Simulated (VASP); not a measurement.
# Be3N2 (P1) in VASP: single point with PBEsol

Aim: the single point of Be3N2 with PBEsol.

Program: VASP 6.6.1. These are calculated values, not measurements. Logs are shortened: lines on timing, memory, paths and dates and some standing lists are left out, and cuts for length are marked.

## (1) The cell of the first run

The typed cell holds 10 atoms: a = 5.636 Å, b = 2.818 Å, c = 4.667 Å, α = 90.00°, β = 90.00°, γ = 120.00°.

## (2) Single point, PBEsol

The input, INCAR:

```
ALGO     = Normal         # electronic algorithm
EDIFF    = 1E-6           # SCF threshold, eV
ENCUT    = 520            # plane-wave cutoff, eV
GGA      = PS             # functional
GGA_COMPAT= F            
ISIF     = 2              # what is computed and relaxed
ISMEAR   = 0              # smearing method
LASPH    = T              # aspherical terms in the spheres
LCHARG   = T              # write CHGCAR
LELF     = T              # ELF
LREAL    = F              # projectors in reciprocal space
LVHAR    = T            
LWAVE    = F              # write WAVECAR
NBANDS   = 27             # bands
NELM     = 120            # most SCF steps
PREC     = Accurate       # precision mode
SIGMA    = 0.01           # smearing width, eV
```

The input, KPOINTS:

```
k-points
0
Gamma
  3 3 2
```

The input, POSCAR:

```
Be3N2
1.0
    5.6355560000      0.0000000000      0.0000000000
   -1.4088890000      2.4402670000      0.0000000000
    0.0000000000      0.0000000000      4.6670220000
Be N
6 4
Direct
    0.0134129194      0.0677159508      0.0043950939
    0.3201191230      0.2979952604      0.6461038752
    0.1678464502      0.6755621414      0.3467101719
    0.4963292878     -0.0146856881      0.0189564137
    0.8287258888      0.3389657771      0.6369753560
    0.6717578406      0.6691562849      0.3439647381
    0.1715431504      0.6809472078      0.7404627619
    0.3330381648      0.3079392542      0.2493536564
    0.6623604532      0.6711085303      0.7575207488
    0.8342220414      0.3176730251      0.2545250483
```

Potentials or basis: VASP PAW PBE potentials, release 64 (Be, N).

On the command line:

```console
$ cat potpaw_PBE.64/Be/POTCAR potpaw_PBE.64/N/POTCAR > POTCAR
$ mpirun -np 1 vasp_std > vasp.out
```

OUTCAR:

```text
EDIFF = 1E-6
   ENCUT = 520
   GGA = PS
   ISIF = 2
   ISMEAR = 0
   LASPH = T
   LREAL = F
   NELM = 120
   PREC = Accurate

 ion  position               nearest neighbor table
   1  0.013  0.068  0.004-  10 1.89   7 1.94   8 1.95   9 2.07   3 2.18   2 2.25   6 2.31   5 2.32
                             3 2.34
   2  0.320  0.298  0.646-   7 1.57   7 1.72   9 1.75   8 1.85   3 2.06   3 2.18   6 2.22   1 2.25
                             4 2.38
   3  0.168  0.676  0.347-   8 1.61  10 1.69   8 1.76   7 1.84   2 2.06   5 2.14   2 2.18   1 2.18
                             4 2.22   1 2.34
   4  0.496  0.985  0.019-   8 1.91   8 1.97  10 1.98   9 1.99   7 2.05   9 2.07   3 2.22   6 2.23
                             6 2.26   2 2.38
   5  0.829  0.339  0.637-   9 1.72   9 1.72   7 1.74  10 1.79   6 2.08   6 2.13   3 2.14   1 2.32

   6  0.672  0.669  0.344-  10 1.64  10 1.70   8 1.71   9 1.93   5 2.08   5 2.13   2 2.22   4 2.23
                             4 2.26   1 2.31
   7  0.172  0.681  0.740-   2 1.57   2 1.72   5 1.74   3 1.84   1 1.94   4 2.05
   8  0.333  0.308  0.249-   3 1.61   6 1.71   3 1.76   2 1.85   4 1.91   1 1.95   4 1.97
   9  0.662  0.671  0.758-   5 1.72   5 1.72   2 1.75   6 1.93   4 1.99   1 2.07   4 2.07
  10  0.834  0.318  0.255-   6 1.64   3 1.69   6 1.70   5 1.79   1 1.89   4 1.98

  Warning from LATTYP: Monoclinic adjustment (A1->A3, A2->A1, A3->A2)!
  LATTYP: Found a simple orthorhombic cell.
 ALAT       =     2.8177777140
 B/A-ratio  =     1.6562775611
 C/A-ratio  =     1.7320509248

  Lattice vectors:

 A1 = (  -1.4088890000,   2.4402670000,   0.0000000000)
 A2 = (   0.0000000000,   0.0000000000,   4.6670220000)
 A3 = (   4.2266670000,   2.4402670000,   0.0000000000)

Analysis of symmetry for initial positions (statically):
=====================================================================
 Subroutine PRICEL returns:
 Original cell was already a primitive cell.

 Routine SETGRP: Setting up the symmetry group for a
 simple orthorhombic supercell.

 Subroutine GETGRP returns: Found  1 space group operations
 (whereof  1 operations were pure point group operations)
 out of a pool of  8 trial point group operations.

The static configuration has the point symmetry C_1 .

Analysis of symmetry for dynamics (positions and initial velocities):
=====================================================================
 Subroutine PRICEL returns:
 Original cell was already a primitive cell.

 Routine SETGRP: Setting up the symmetry group for a
 simple orthorhombic supercell.

 Subroutine GETGRP returns: Found  1 space group operations
 (whereof  1 operations were pure point group operations)
 out of a pool of  8 trial point group operations.

The dynamic configuration has the point symmetry C_1 .

 Subroutine INISYM returns: Found  1 space group operations
 (whereof  1 operations are pure point group operations),
 and found     1 'primitive' translations

----------------------------------------------------------------------------------------

                                     Primitive cell

  volume of cell :      64.1821

  direct lattice vectors                    reciprocal lattice vectors
     5.635556000  0.000000000  0.000000000     0.177444781  0.102447806  0.000000000
    -1.408889000  2.440267000  0.000000000     0.000000000  0.409791224  0.000000000
     0.000000000  0.000000000  4.667022000     0.000000000  0.000000000  0.214269399

  length of vectors
     5.635556000  2.817777714  4.667022000     0.204895591  0.409791224  0.214269399

  position of ions in fractional coordinates (direct lattice)
     0.013412919  0.067715951  0.004395094
     0.320119123  0.297995260  0.646103875
     0.167846450  0.675562141  0.346710172
     0.496329288  0.985314312  0.018956414
     0.828725889  0.338965777  0.636975356
     0.671757841  0.669156285  0.343964738
     0.171543150  0.680947208  0.740462762
     0.333038165  0.307939254  0.249353656
     0.662360453  0.671108530  0.757520749
     0.834222041  0.317673025  0.254525048

  ion indices of the primitive-cell ions
   primitive index   ion index
                 1           1
                 2           2
                 3           3
                 4           4
                 5           5
                 6           6
                 7           7
                 8           8
                 9           9
                10          10

----------------------------------------------------------------------------------------

 KPOINTS: k-points

Automatic generation of k-mesh.
 Grid dimensions read from file:
 generate k-points for:    3    3    2

 Generating k-lattice:

  Cartesian coordinates                     Fractional coordinates (reciprocal lattice)
     0.059148260  0.034149269  0.000000000     0.333333333  0.000000000  0.000000000
     0.000000000  0.136597075  0.000000000     0.000000000  0.333333333  0.000000000
     0.000000000  0.000000000  0.107134700     0.000000000  0.000000000  0.500000000

  Length of vectors
     0.068298530  0.136597075  0.107134700

  Shift w.r.t. Gamma in fractional coordinates (k-lattice)
     0.000000000  0.000000000  0.000000000

 Subroutine IBZKPT returns following result:
 ===========================================

 Found     10 irreducible k-points:

 Following reciprocal coordinates:
            Coordinates               Weight
  0.000000  0.000000  0.000000      1.000000
  0.333333  0.000000  0.000000      2.000000
  0.000000  0.333333  0.000000      2.000000
  0.333333  0.333333  0.000000      2.000000
 -0.333333  0.333333  0.000000      2.000000
  0.000000  0.000000  0.500000      1.000000
  0.333333  0.000000  0.500000      2.000000
  0.000000  0.333333  0.500000      2.000000
  0.333333  0.333333  0.500000      2.000000
 -0.333333  0.333333  0.500000      2.000000
   k-points           NKPTS =     10   k-points in BZ     NKDIM =     10   number of bands    NBANDS=     27
   number of dos      NEDOS =    301   number of ions     NIONS =     10
   total plane-waves  NPLWV =  36288
   dimension x,y,z NGX =    42 NGY =   24 NGZ =   36
   dimension x,y,z NGXF=    84 NGYF=   48 NGZF=   72
   ions per type =               6   4
   NGX,Y,Z   is equivalent  to a cutoff of  12.39, 14.16, 12.82 a.u.
   NGXF,Y,Z  is equivalent  to a cutoff of  24.78, 28.32, 25.65 a.u.
 SYSTEM =  unknown system
   PREC   = accura    normal or accurate (medium, high low for compatibility)
   ISTART =      0    job   : 0-new  1-cont  2-samecut
   ICHARG =      2    charge: 1-file 2-atom 10-const
   ISPIN  =      1    spin polarized calculation?
   LNONCOLLINEAR =      F non collinear calculations
   LSORBIT =      F    spin-orbit coupling
   LASPH  =      T    aspherical Exc in radial PAW
   ENCUT  =  520.0 eV  38.22 Ry    6.18 a.u.  10.48  5.24  8.68*2*pi/ulx,y,z
   NELM   =    120;   NELMIN=  2; NELMDL= -5     # of ELM steps
   EDIFF  = 0.1E-05   stopping-criterion for ELM
   LREAL  =      F    real-space projection
   EDIFFG = 0.1E-04   stopping-criterion for IOM
   NSW    =      0    number of steps for IOM
   IBRION =     -1    ionic relax: 0-MD 1-quasi-New 2-CG
   NFREE  =      0    steps in history (QN), initial steepest desc. (CG)
   ISIF   =      2    stress and relaxation
   ISYM   =      2    0-nonsym 1-usesym 2-fastsym
   POTIM  = 0.5000    time-step for ionic-motion
   TEBEG  =    0.0;   TEEND  =   0.0 temperature during run
   PSTRESS=    0.0 pullay stress
   NELECT =      32.0000    total number of electrons
   NUPDOWN=      -1.0000    fix difference up-down
   EMIN   =  10.00;   EMAX   =-10.00  energy-range for DOS
   EFERMI =   0.00;   METHOD = LEGACY
   ISMEAR =     0;   SIGMA  =   0.01  broadening in eV -4-tet -1-fermi 0-gaus
   EFERMI_NEDOS =   21; number of points for ismear=-14 and -15
   IALGO  =     38    algorithm
   IMIX   =      4    mixing-type and parameters
     AMIX     =   0.40;   BMIX     =  1.00
     AMIX_MAG =   1.60;   BMIX_MAG =  1.00
  volume/ion in A,a.u.               =       6.42        43.31
  Fermi-wavevector in a.u.,A,eV,Ry     =   1.298136  2.453121 22.927951  1.685157
  Thomas-Fermi vector in A             =   2.429484
   LORBIT       =      0    0 simple, 1 ext, 2 COOP (PROOUT), +10 PAW based schemes
   GGA     = PS    functional components
   LHFCALC =     F    Hartree Fock is set to
   AEXX    =    0.0000 exact exchange contribution
   IVDW    =     0    specifies the selected vdW correction
   LEPSILON=     F    determine dielectric tensor
   LRPA    =     F    only Hartree local field effects (RPA)
 non-spin polarized calculation
 Gauss-broadening in eV      SIGMA  =   0.01
  energy-cutoff  :      520.00
  volume of cell :       64.18
 maximum number of plane-waves:      1741
 NGX is ok and might be reduce to    42
   NGX = 21   NGY = 11   NGZ = 17

 number of electron      32.0000001 magnetization

 Free energy of the ion-electron system (eV)
  ---------------------------------------------------
  ext. energy  EPLUGINS =         0.00000000
  ---------------------------------------------------
  free energy    TOTEN  =       -67.51504406 eV

  energy without entropy =      -67.51504406  energy(sigma->0) =      -67.51504406

 E-fermi :   7.1524     XC(G=0): -11.8752

 val. band max:        7.0425627127   @ k =   0.0000   0.0000   0.0000
 cond. band min:      11.1240230441   @ k =   0.0000   0.0000   0.5000
 fundamental gap:      4.0814603314
 Fermi energy:         7.1523929879

 k-point     1 :       0.0000    0.0000    0.0000
  band No.  band energies     occupation
      1     -10.1872      2.00000
      2      -7.7565      2.00000
      3      -7.4953      2.00000
      4      -6.5178      2.00000
      5      -1.3418      2.00000
      6      -0.3268      2.00000
[... 19 lines left out ...]
     26      17.8268      0.00000
     27      18.0126      0.00000

 k-point     2 :       0.3333    0.0000    0.0000
  band No.  band energies     occupation
      1      -9.7965      2.00000
      2      -8.6766      2.00000
      3      -7.2481      2.00000
      4      -6.5317      2.00000
      5      -0.9242      2.00000
      6       0.2370      2.00000
[... 19 lines left out ...]
     26      17.5296      0.00000
     27      17.8399      0.00000

 k-point     3 :       0.0000    0.3333    0.0000
  band No.  band energies     occupation
      1      -8.7325      2.00000
      2      -7.8683      2.00000
      3      -6.8340      2.00000
      4      -6.2214      2.00000
      5      -0.2827      2.00000
      6       0.2378      2.00000
[... 19 lines left out ...]
     26      17.6574      0.00000
     27      17.7797      0.00000

 k-point     4 :       0.3333    0.3333    0.0000
  band No.  band energies     occupation
      1      -8.7221      2.00000
      2      -7.8576      2.00000
      3      -6.8291      2.00000
      4      -6.2858      2.00000
      5       0.0438      2.00000
      6       0.1606      2.00000
[... 19 lines left out ...]
     26      17.7339      0.00000
     27      18.0408      0.00000
[... 96 lines left out ...]
      4      -6.6376      2.00000
      5      -0.4923      2.00000
      6       0.1587      2.00000
[... 19 lines left out ...]
     26      17.7364      0.00000
     27      18.6309      0.00000

 k-point     9 :       0.3333    0.3333    0.5000
  band No.  band energies     occupation
      1      -8.1966      2.00000
      2      -7.6384      2.00000
      3      -7.5694      2.00000
      4      -6.6511      2.00000
      5      -0.4524      2.00000
      6       0.2539      2.00000
[... 19 lines left out ...]
     26      17.8146      0.00000
     27      18.4049      0.00000

 k-point    10 :      -0.3333    0.3333    0.5000
  band No.  band energies     occupation
      1      -8.4895      2.00000
      2      -7.7984      2.00000
      3      -7.2304      2.00000
      4      -6.3380      2.00000
      5      -0.2121      2.00000
      6       0.4501      2.00000
[... 19 lines left out ...]
     26      17.7033      0.00000
     27      19.6273      0.00000

------------------------ aborting loop because EDIFF is reached ----------------------------------------

  FORCE on cell =-STRESS in cart. coord.  units (eV):
  Direction    XX          YY          ZZ          XY          YZ          ZX
  --------------------------------------------------------------------------------------
  -------------------------------------------------------------------------------------
  Total       -2.6383224      2.5383987     -1.3068965     -0.1690878     -1.3567049      0.7984341
  in kB      -65.8604186     63.3660226    -32.6240458     -4.2209367    -33.8674130     19.9313031
  external PRESSURE =     -11.7061473 kB  Pullay stress =       0.0000000 kB

 VOLUME and BASIS-vectors are now :
 -----------------------------------------------------------------------------
  energy-cutoff  :      520.00
  volume of cell :       64.18
      direct lattice vectors                 reciprocal lattice vectors
     5.635556000  0.000000000  0.000000000     0.177444781  0.102447806  0.000000000
    -1.408889000  2.440267000  0.000000000     0.000000000  0.409791224  0.000000000
     0.000000000  0.000000000  4.667022000     0.000000000  0.000000000  0.214269399

 POSITION                                       TOTAL-FORCE (eV/Angst)
 -----------------------------------------------------------------------------------
     -0.01981      0.16525      0.02051        -0.441450     -0.258009     -0.769177
      1.38421      0.72719      3.01538         0.612705      2.147605      0.261203
     -0.00588      1.64855      1.61810         0.318165     -0.986550      0.603206
      1.40889      2.40443      0.08847         0.390535      0.289941     -1.288208
      4.19277      0.82717      2.97278        -0.112034     -0.321424      1.397798
      2.84296      1.63292      1.60529        -0.067893     -0.476828      0.517933
      0.00736      1.66169      3.45576        -0.205225     -2.004283      0.316907
      1.44300      0.75145      1.16374        -0.639229      1.137596     -0.104028
      2.78725      1.63768      3.53537         0.414157      0.111734     -1.027071
      4.25374      0.77521      1.18787        -0.269732      0.360218      0.091437
 -----------------------------------------------------------------------------------
    total drift:                                0.000031     -0.000079      0.000082

  FREE ENERGIE OF THE ION-ELECTRON SYSTEM (eV)
  ---------------------------------------------------
  free  energy   TOTEN  =       -67.5150440613 eV

  energy  without entropy=      -67.5150440613  energy(sigma->0) =      -67.51504406
```

Run time: 38 s. Hardware: 1 thread of Intel Xeon 8259CL, shared host; peak memory 0.18 GiB.

Results:

```yaml
Free_energy: -67.5150 eV
Pressure: -1.2 GPa
Largest_force: 2.249 eV/Å
Band_gap_on_the_k_mesh: 4.08 eV
```

Forces in eV/Å, atoms in the order of the input:
```
Be  -0.441 -0.258 -0.769
Be   0.613  2.148  0.261
Be   0.318 -0.987  0.603
Be   0.391  0.290 -1.288
Be  -0.112 -0.321  1.398
Be  -0.068 -0.477  0.518
N   -0.205 -2.004  0.317
N   -0.639  1.138 -0.104
N    0.414  0.112 -1.027
N   -0.270  0.360  0.091
```

Caveat: the k points lie up to 0.74 Å⁻¹ apart; the PAW data sets were made with another functional, which shifts forces and pressure a little. A k mesh can miss the band edges.
